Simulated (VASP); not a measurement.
# A few sheets of CuF2 in VASP

Aim: model a few sheets of CuF2 by a slab and find how far its highest filled level lies below the vacuum.

Main program and level: VASP 6.6.1; PBEsol, no spin polarisation; plane waves and PAW (Cu, F).

## (1) Set-up

The cell holds 6 atoms: 2 Cu and 4 F. Its edges and angles: a = 3.747 Å, b = 3.747 Å, c = 18.607 Å, α = 90.0°, β = 90.0°, γ = 90.0°. It derives from CuF2. A few sheets cut from a layered arrangement of the crystal. Vacuum lies along c.

## (2) Surface relaxation

All atoms relax at the fixed cell.

INCAR

```
SYSTEM = CuF2
PREC = Normal
ENCUT = 400
EDIFF = 1E-05
NELM = 120
ISMEAR = 0
SIGMA = 0.05
LREAL = .FALSE.
ALGO = Fast
GGA = PS
NBANDS = 31
LORBIT = 11
LWAVE = .FALSE.
LCHARG = .FALSE.
KPAR = 2
IBRION = 2
NSW = 40
ISIF = 2
EDIFFG = -0.03
POTIM = 0.4
MAXMIX = 40
IDIPOL = 3
LDIPOL = .TRUE.
DIPOL = 0.5 0.5 0.5
```

POSCAR

```
CuF2
1.0
    3.7470110000      0.0000000000      0.0000000000
    0.0000000000      3.7470110000      0.0000000000
    0.0000000000      0.0000000000     18.6073050000
Cu F
2 4
Direct
    0.0000000000      0.0000000000      0.5969324950
    0.0000000000      0.0000000000      0.4030675050
    0.0000000000      0.5000000000      0.5969324950
    0.5000000000      0.0000000000      0.5969324950
    0.0000000000      0.5000000000      0.4030675050
    0.5000000000      0.0000000000      0.4030675050
```

KPOINTS

```
Automatic mesh
0
Gamma
6 6 1
0 0 0
```

Potentials, in the order of the species: Cu and F (PBE family, release 64).

On the command line:

```
> mpirun -np 2 vasp_std
```

What it wrote:

```text
[banner, memory and clock lines left out]
running    2 mpi-ranks, on    1 nodes
 distrk:  each k-point on    1 cores,    2 groups
 distr:  one band on    1 cores,    1 groups

 POSCAR found type information on POSCAR CuF
 POSCAR found :  2 types and       6 ions
|                                                                             |
|               ----> ADVICE to this user running VASP <----                  |
|                                                                             |
|     You enforced a specific xc type in the INCAR file but a different       |
|     [... a line on the potential file left out ...]
|     I HOPE YOU KNOW WHAT YOU ARE DOING!                                     |
|                                                                             |

 LDA part: xc-table for (Slater+PW92), standard interpolation
 POSCAR, INCAR and KPOINTS ok, starting setup
 FFT: planning ... GRIDC
 FFT: planning ... GRID_SOFT
 FFT: planning ... GRID
 WAVECAR not read
 entering main loop
       N       E                     dE             d eps       ncg     rms          rms(c)
DAV:   1     0.548323451362E+03    0.54832E+03   -0.18402E+04   620   0.120E+03
DAV:   2     0.751061584385E+02   -0.47322E+03   -0.42244E+03   760   0.348E+02
DAV:   3    -0.264293493368E+02   -0.10154E+03   -0.99269E+02   916   0.184E+02
DAV:   4    -0.309938025402E+02   -0.45645E+01   -0.45508E+01   777   0.482E+01
DAV:   5    -0.311166838161E+02   -0.12288E+00   -0.12287E+00   832   0.741E+00    0.158E+01
RMM:   6    -0.254459451554E+02    0.56707E+01   -0.41052E+01   665   0.766E+01    0.877E+00
RMM:   7    -0.244939051986E+02    0.95204E+00   -0.11260E+01   715   0.361E+01    0.337E+00
RMM:   8    -0.245183630200E+02   -0.24458E-01   -0.16317E+00   689   0.577E+00    0.251E+00
RMM:   9    -0.245540699738E+02   -0.35707E-01   -0.10669E+00   670   0.105E+01    0.202E+00
RMM:  10    -0.244545525534E+02    0.99517E-01   -0.27190E-01   690   0.531E+00    0.276E-01
RMM:  11    -0.244613954409E+02   -0.68429E-02   -0.77434E-02   798   0.171E+00    0.198E-01
RMM:  12    -0.244611646730E+02    0.23077E-03   -0.43084E-03   680   0.588E-01    0.129E-01
RMM:  13    -0.244610764220E+02    0.88251E-04   -0.41291E-03   700   0.596E-01    0.707E-02
RMM:  14    -0.244618342095E+02   -0.75779E-03   -0.24910E-03   705   0.399E-01    0.104E-01
RMM:  15    -0.244617508877E+02    0.83322E-04   -0.93709E-04   701   0.238E-01    0.972E-03
RMM:  16    -0.244618772169E+02   -0.12633E-03   -0.48445E-04   712   0.149E-01    0.431E-02
RMM:  17    -0.244619201372E+02   -0.42920E-04   -0.13696E-04   631   0.119E-01    0.171E-02
RMM:  18    -0.244619888996E+02   -0.68762E-04   -0.10140E-04   599   0.859E-02    0.127E-02
RMM:  19    -0.244620584726E+02   -0.69573E-04   -0.26364E-05   406   0.515E-02    0.563E-03
RMM:  20    -0.244620758782E+02   -0.17406E-04   -0.76448E-06   363   0.287E-02    0.266E-03
RMM:  21    -0.244620826202E+02   -0.67420E-05   -0.37237E-06   354   0.161E-02
   1 F= -.24462083E+02 E0= -.24456968E+02  d E =-.244621E+02
 curvature:   0.00 expect dE= 0.000E+00 dE for cont linesearch  0.000E+00
 trial: gam= 0.00000 g(F)=  0.317E-03 g(S)=  0.000E+00 ort = 0.000E+00 (trialstep = 0.100E+01)
 search vector abs. value=  0.317E-03
 bond charge predicted
       N       E                     dE             d eps       ncg     rms          rms(c)
DAV:   1    -0.244623138192E+02   -0.23794E-03   -0.74803E-02   688   0.171E+00    0.438E-02
RMM:   2    -0.244624489079E+02   -0.13509E-03   -0.13602E-03   768   0.279E-01    0.636E-02
RMM:   3    -0.244623719878E+02    0.76920E-04   -0.59629E-04   737   0.173E-01    0.272E-02
RMM:   4    -0.244623670155E+02    0.49723E-05   -0.59357E-05   542   0.689E-02
   2 F= -.24462367E+02 E0= -.24457256E+02  d E =-.284395E-03
 ZBRENT: can't locate minimum, use default step
 trial-energy change:   -0.000284  1 .order   -0.000297   -0.000317   -0.000276
 step:   4.0000(harm=  7.8002)  dis= 0.00875  next Energy=   -24.463319 (dE=-0.124E-02)
 bond charge predicted
       N       E                     dE             d eps       ncg     rms          rms(c)
DAV:   1    -0.244622784753E+02    0.93512E-04   -0.67247E-01   660   0.513E+00    0.134E-01
RMM:   2    -0.244628724531E+02   -0.59398E-03   -0.97007E-03   691   0.786E-01    0.303E-02
RMM:   3    -0.244629225655E+02   -0.50112E-04   -0.12208E-03   715   0.268E-01    0.211E-02
RMM:   4    -0.244629527775E+02   -0.30212E-04   -0.13510E-04   550   0.103E-01    0.183E-02
RMM:   5    -0.244629800056E+02   -0.27228E-04   -0.54626E-05   434   0.588E-02    0.742E-03
RMM:   6    -0.244629912526E+02   -0.11247E-04   -0.20354E-05   373   0.413E-02    0.724E-03
RMM:   7    -0.244629965618E+02   -0.53091E-05   -0.44692E-06   360   0.298E-02
   3 F= -.24462997E+02 E0= -.24457893E+02  d E =-.913942E-03
 curvature:  -2.68 expect dE=-0.119E-03 dE for cont linesearch -0.115E-03
 trial: gam=-0.22778 g(F)=  0.443E-04 g(S)=  0.000E+00 ort = 0.117E-03 (trialstep = 0.160E+01)
 search vector abs. value=  0.768E-05
 reached required accuracy - stopping structural energy minimisation
```

Run time: 51 s. Hardware: 2 MPI ranks of Intel Xeon Platinum 8488C (Sapphire Rapids), shared host; peak memory 0.39 GiB.

The logs omit lines about the potential files and the build; timing stands in the text.

From OUTCAR (step 2):

```text
ion  position               nearest neighbor table
   1  0.000  0.000  0.597-   3 1.87   4 1.87   3 1.87   4 1.87
   2  0.000  0.000  0.403-   5 1.87   6 1.87   5 1.87   6 1.87
   3  0.000  0.500  0.597-   1 1.87   1 1.87
   4  0.500  0.000  0.597-   1 1.87   1 1.87
   5  0.000  0.500  0.403-   2 1.87   2 1.87
   6  0.500  0.000  0.403-   2 1.87   2 1.87

  LATTYP: Found a simple tetragonal cell.
 ALAT       =     3.7470110000
 C/A-ratio  =     4.9659061583

 Subroutine GETGRP returns: Found 16 space group operations
 (whereof 16 operations were pure point group operations)

The static configuration has the point symmetry D_4h.

 Found     10 irreducible k-points:

   k-points           NKPTS =     10   k-points in BZ     NKDIM =     10   number of bands    NBANDS=     31

   dimension x,y,z NGX =    18 NGY =   18 NGZ =   96
   dimension x,y,z NGXF=    36 NGYF=   36 NGZF=  192

   ENCUT  =  400.0 eV  29.40 Ry    5.42 a.u.   6.11  6.11 30.34*2*pi/ulx,y,z

   NELECT =      50.0000    total number of electrons

 k-points in reciprocal lattice and weights: Automatic mesh
   0.00000000  0.00000000  0.00000000       0.028
   0.16666667  0.00000000  0.00000000       0.111
   0.33333333  0.00000000  0.00000000       0.111
   0.50000000  0.00000000  0.00000000       0.056
   0.16666667  0.16666667  0.00000000       0.111
   0.33333333  0.16666667  0.00000000       0.222
   0.50000000  0.16666667  0.00000000       0.111
   0.33333333  0.33333333  0.00000000       0.111
   0.50000000  0.33333333  0.00000000       0.111
   0.50000000  0.50000000  0.00000000       0.028

 dipolmoment           0.000000      0.000000      0.000000 electrons x Angstroem

 average (electrostatic) potential at core
       1 -74.8374       2 -74.8374       3 -82.8769       4 -82.8769       5 -82.8769
       6 -82.8769

 E-fermi :  -4.5014

 k-point     1 :       0.0000    0.0000    0.0000
  band No.  band energies     occupation
    ...
     22      -6.1060      2.00000
     23      -6.0866      2.00000
     24      -6.0862      2.00000
     25      -6.0593      2.00000
     26      -5.8421      2.00000
     27      -0.9577      0.00000
     28       0.1602      0.00000
     29       1.3462      0.00000
     30       2.2250      0.00000
     31       2.4015      0.00000

 k-point     2 :       0.1667    0.0000    0.0000
  band No.  band energies     occupation
    ...
     22      -5.8903      2.00000
     23      -5.8027      2.00000
     24      -5.7672      2.00000
     25      -5.5886      2.00000
     26      -5.5001      2.00000
     27      -0.4644      0.00000
     28       0.5846      0.00000
     29       1.5506      0.00000
     30       2.4668      0.00000
     31       2.7468      0.00000

 k-point     3 :       0.3333    0.0000    0.0000
  band No.  band energies     occupation
    ...
     22      -5.4792      2.00000
     23      -5.3048      2.00000
     24      -5.2772      2.00000
     25      -5.0682      2.00000
     26      -4.9317      2.00000
     27       0.7136      0.00000
     28       1.6327      0.00000
     29       2.0658      0.00000
     30       3.2293      0.00000
     31       3.7049      0.00000

  Total       -6.8948029     -6.8948029     -5.1451011      0.0000000      0.0000000      0.0000000
  in kB      -42.2842880    -42.2842880    -31.5537575      0.0000000      0.0000000      0.0000000
  external PRESSURE =     -38.7074445 kB  Pullay stress =       0.0000000 kB

  energy-cutoff  :      400.00
  volume of cell :      261.25
      direct lattice vectors                 reciprocal lattice vectors
     3.747011000  0.000000000  0.000000000     0.266879387  0.000000000  0.000000000
     0.000000000  3.747011000  0.000000000     0.000000000  0.266879387  0.000000000
     0.000000000  0.000000000 18.607305000     0.000000000  0.000000000  0.053742334

 POSITION                                       TOTAL-FORCE (eV/Angst)
 -----------------------------------------------------------------------------------
      0.00000      0.00000     11.09856         0.000000      0.000000     -0.022874
      0.00000      0.00000      7.50875        -0.000000      0.000000      0.022874
      0.00000      1.87351     11.11057        -0.000000     -0.000000      0.005040
      1.87351      0.00000     11.11057        -0.000000      0.000000      0.005040
      0.00000      1.87351      7.49673        -0.000000     -0.000000     -0.005040
      1.87351      0.00000      7.49673         0.000000      0.000000     -0.005040
 -----------------------------------------------------------------------------------
    total drift:                                0.000000      0.000000      0.000000

  FREE ENERGIE OF THE ION-ELECTRON SYSTEM (eV)
  ---------------------------------------------------
  free  energy   TOTEN  =       -24.4629965618 eV

  energy  without entropy=      -24.4527902491  energy(sigma->0) =      -24.45789341

 reached required accuracy - stopping structural energy minimisation

 vacuum level on the upper side and lower side of the slab         1.734         1.734

 total charge
# of ion       s       p       d       tot
------------------------------------------
    1        0.323   0.345   9.100   9.768
    2        0.323   0.345   9.100   9.768
    3        1.767   4.347   0.000   6.114
    4        1.767   4.347   0.000   6.114
    5        1.767   4.347   0.000   6.114
    6        1.767   4.347   0.000   6.114
--------------------------------------------------
tot          7.714  18.076  18.200  43.990

[... 3 further parts left out ...]
```

CONTCAR:

```
CuF2
   1.00000000000000
     3.7470110000000001    0.0000000000000000    0.0000000000000000
     0.0000000000000000    3.7470110000000001    0.0000000000000000
     0.0000000000000000    0.0000000000000000   18.6073050000000002
  Cu              F
     2     4
Direct
     0.0000000000000000    0.0000000000000000    0.5964624523718133
     0.0000000000000000    0.0000000000000000    0.4035375476281867
     0.0000000000000000    0.5000000000000000    0.5971081398119656
     0.5000000000000000    0.0000000000000000    0.5971081398119656
     0.0000000000000000    0.5000000000000000    0.4028918601880343
     0.5000000000000000    0.0000000000000000    0.4028918601880343
```

This run has no spin polarisation, so a moment on Cu, if there is one, isn't seen. LASPH is off, so gradient terms of the non-spherical density inside the spheres are left out; for open d or f shells this can shift gaps and moments. The PAW data sets were made with PBE, which is usual practice but a small mismatch for other functionals. The run keeps the 16 symmetry operations of its start, so it cannot find a distortion of lower symmetry.

The steps of the relaxation:

```tsv
step	energy less that of the first step (eV)	largest force (eV/Å)
1	0.0000	0.0567
2	-0.0003	0.0439
3	-0.0009	0.0229
```

Final coordinates:

```cif
data_structure
_symmetry_space_group_name_H-M 'P 1'
_symmetry_Int_Tables_number 1
_cell_length_a 3.7470
_cell_length_b 3.7470
_cell_length_c 18.6073
_cell_angle_alpha 90.000
_cell_angle_beta 90.000
_cell_angle_gamma 90.000
_cell_volume 261.25
loop_
_atom_site_label
_atom_site_type_symbol
_atom_site_fract_x
_atom_site_fract_y
_atom_site_fract_z
_atom_site_occupancy
Cu1 Cu 0.00000 0.00000 0.59646 1
Cu2 Cu 0.00000 0.00000 0.40354 1
F3 F 0.00000 0.50000 0.59711 1
F4 F 0.50000 0.00000 0.59711 1
F5 F 0.00000 0.50000 0.40289 1
F6 F 0.50000 0.00000 0.40289 1
```

Numbers from this step:

* electronic cycles: 32
* electrons: 50
* free energy (TOTEN): -24.46 eV
* energy at zero smearing: -24.46 eV
* Fermi energy: -4.501 eV
* labelled metallic, from the levels on this mesh: yes
* dipole moment: 0, 0, 0 e·Å

The run ended after 3 ionic steps, 0.001 eV below its first step, once the forces on the free atoms met EDIFFG = -0.03.

Only the dipole across the slab is computed (IDIPOL = 3); zeros along the plane are no results.

(Continued in part 2 of 3.)

[Lines on the potential files, build, host, timing and source positions are cut from VASP's logs without a mark.]

[Logs are printed without paths, hosts, clocks, repeated set-up lines and the standing remarks that a program may print on its own settings, such as how far it seeks lower states.]

[Hosts, paths, dates, database ids (printed as entryN), source tags and the programs' standing remarks are cut or masked in the printed files.]

[In band tables of VASP the shares of atoms and orbitals are scaled to a sum of 1 inside the atoms' spheres.]

[Runs that stopped without an error message from VASP are left out.]
